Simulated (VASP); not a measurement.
# YZn2 (Cm) in VASP: further runs, part 2 of 2

VASP 6.6.1. The steps go on from the part before.

### 3 Single point, PBEsol

File INCAR:

```
SYSTEM = YZn2
PREC = Accurate
ENCUT = 520
EDIFF = 1E-6
ISMEAR = 1
SIGMA = 0.1
LREAL = .FALSE.
LASPH = .TRUE.
NELM = 80
ALGO = Normal
ISIF = 2
LWAVE = .FALSE.
LCHARG = .FALSE.
GGA = PS
NBANDS = 44
```

File KPOINTS:

```
Automatic mesh
0
G
  5 5 5
  0 0 0
```

File POSCAR:

```
YZn2
1.0
    0.0000000000      3.8369080000      3.8369080000
    3.8369080000      0.0000000000      3.8369080000
    3.8369080000      3.8369080000      0.0000000000
Y Zn
2 4
Direct
    0.0000000000      0.0000000000      0.0000000000
    0.2500000000      0.2500000000      0.2500000000
    0.1250000000      0.6250000000      0.6250000000
    0.6223937347      0.1276062653      0.6276062653
    0.6250000000      0.6250000000      0.1250000000
    0.6250000000      0.6250000000      0.6250000000
```

Potentials or basis: VASP PAW PBE potentials, release 64 (Y_sv, Zn).

The run is started by

```sh
$ cat potpaw_PBE.64/Y_sv/POTCAR potpaw_PBE.64/Zn/POTCAR > POTCAR
$ mpirun -np 1 vasp_std > vasp.out
```

OUTCAR:

```text
SYSTEM = YZn2
   PREC = Accurate
   ENCUT = 520
   EDIFF = 1E-6
   ISMEAR = 1
   LREAL = .FALSE.
   LASPH = .TRUE.
   NELM = 80
   ISIF = 2
   GGA = PS

 ion  position               nearest neighbor table
   1  0.000  0.000  0.000-   4 3.18   4 3.18   6 3.18   3 3.18   6 3.18   5 3.18   3 3.18   6 3.18
                             3 3.18   5 3.18   5 3.18   4 3.20   2 3.32   2 3.32   2 3.32   2 3.32
   2  0.250  0.250  0.250-   4 3.16   5 3.18   3 3.18   6 3.18   6 3.18   3 3.18   5 3.18   3 3.18
                             5 3.18   6 3.18   4 3.19   4 3.19   1 3.32   1 3.32   1 3.32   1 3.32
   3  0.125  0.625  0.625-   4 2.70   6 2.71   5 2.71   5 2.71   6 2.71   4 2.73   1 3.18   2 3.18
                             1 3.18   2 3.18   1 3.18   2 3.18
   4  0.622  0.128  0.628-   3 2.70   6 2.70   5 2.71   5 2.71   3 2.73   6 2.73   2 3.16   1 3.18
                             1 3.18   2 3.19   2 3.19   1 3.20
   5  0.625  0.625  0.125-   6 2.71   3 2.71   6 2.71   3 2.71   4 2.71   4 2.71   1 3.18   2 3.18
                             2 3.18   1 3.18   1 3.18   2 3.18
   6  0.625  0.625  0.625-   4 2.70   3 2.71   5 2.71   5 2.71   3 2.71   4 2.73   2 3.18   1 3.18
                             1 3.18   2 3.18   2 3.18   1 3.18

  LATTYP: Found a face centered cubic cell.
 ALAT       =     7.6738160000

  Lattice vectors:

[... 187 lines left out ...]

 val. band max:        3.3190412955   @ k =   0.2000   0.0000  -0.2000
 cond. band min:       3.4758769793   @ k =   0.4000   0.2000  -0.4000
 fundamental gap:      0.1568356838
 Fermi energy:         3.4000038076

 k-point     1 :       0.0000    0.0000    0.0000
  band No.  band energies     occupation
      1     -39.1870      2.00000
      2     -39.0757      2.00000
      3     -19.3534      2.00000
      4     -19.3534      2.00000
      5     -19.3534      2.00000
      6     -19.0464      2.00000
[... 1117 lines left out ...]
     43       7.6078      0.00000
     44       7.6635      0.00000

 [... further k-points ...]
[... 5 lines left out ...]
  --------------------------------------------------------------------------------------
  -------------------------------------------------------------------------------------
  Total       -1.5135163     -1.5161476     -1.5161476     -0.0005645      0.0003160      0.0005646
  in kB      -21.4646367    -21.5019528    -21.5019528     -0.0080062      0.0044815      0.0080069
  external PRESSURE =     -21.4895141 kB  Pullay stress =       0.0000000 kB

 VOLUME and BASIS-vectors are now :
 -----------------------------------------------------------------------------
  energy-cutoff  :      520.00
  volume of cell :      112.97
      direct lattice vectors                 reciprocal lattice vectors
     0.000000000  3.836908000  3.836908000    -0.130313263  0.130313263  0.130313263
     3.836908000  0.000000000  3.836908000     0.130313263 -0.130313263  0.130313263
     3.836908000  3.836908000  0.000000000     0.130313263  0.130313263 -0.130313263

 POSITION                                       TOTAL-FORCE (eV/Angst)
 -----------------------------------------------------------------------------------
      0.00000      0.00000      0.00000         0.018643      0.004910     -0.004910
      1.91845      1.91845      1.91845         0.019687      0.005267     -0.005267
      4.79614      2.87768      2.87768         0.019905     -0.019440     -0.003833
      2.89768      4.79613      2.87768        -0.078865      0.009283     -0.009283
      2.87768      2.87768      4.79614         0.000724     -0.003853      0.003853
      4.79614      4.79614      4.79614         0.019905      0.003833      0.019440
 -----------------------------------------------------------------------------------
    total drift:                               -0.001206      0.000004     -0.000009

  FREE ENERGIE OF THE ION-ELECTRON SYSTEM (eV)
  ---------------------------------------------------
  free  energy   TOTEN  =       -22.1599373836 eV

  energy  without entropy=      -22.1663042732  energy(sigma->0) =      -22.16205968
```

stdout:

```text
POSCAR found type information on POSCAR Y Zn
 POSCAR found :  2 types and       6 ions
 scaLAPACK will be used
 -----------------------------------------------------------------------------
|                                                                             |
|                                                                             |
|     You enforced a specific xc type in the INCAR file but a different       |
|     I HOPE YOU KNOW WHAT YOU ARE DOING!                                     |
|                                                                             |
 -----------------------------------------------------------------------------

 LDA part: xc-table for (Slater+PW92), standard interpolation
 POSCAR, INCAR and KPOINTS ok, starting setup
 FFT: planning ... GRIDC
 FFT: planning ... GRID_SOFT
 FFT: planning ... GRID
 WAVECAR not read
 entering main loop
```

Wall time 2.1 min (1 thread of Intel Xeon Platinum 8488C (Sapphire Rapids), shared host); peak memory 0.35 GiB.

What came out:

- Free energy: -22.1599 eV
- Pressure: -2.1 GPa
- Largest force: 0.080 eV/Å
- Band gap on the k mesh: zero (bands 35 and 36 overlap by 1.54 eV)

Forces on the atoms (eV/Å):
```
Y    0.019  0.005 -0.005
Y    0.020  0.005 -0.005
Zn   0.020 -0.019 -0.004
Zn  -0.079  0.009 -0.009
Zn   0.001 -0.004  0.004
Zn   0.020  0.004  0.019
```

Levels at points of the mesh, in eV from the Fermi level:
```tsv
k point	band 31	band 32	band 33	band 34	band 35	band 36	band 37	band 38	band 39	band 40
(0.00, 0.00, 0.00)	-1.54	-1.54	-1.40	-1.40	-1.40	-1.13	-1.12	-1.12	2.97	3.42
```

Caveat: the PAW data sets were made with another functional, which shifts forces and pressure a little.

The gap in the log of VASP goes by the Fermi energy; the results here count the filled bands.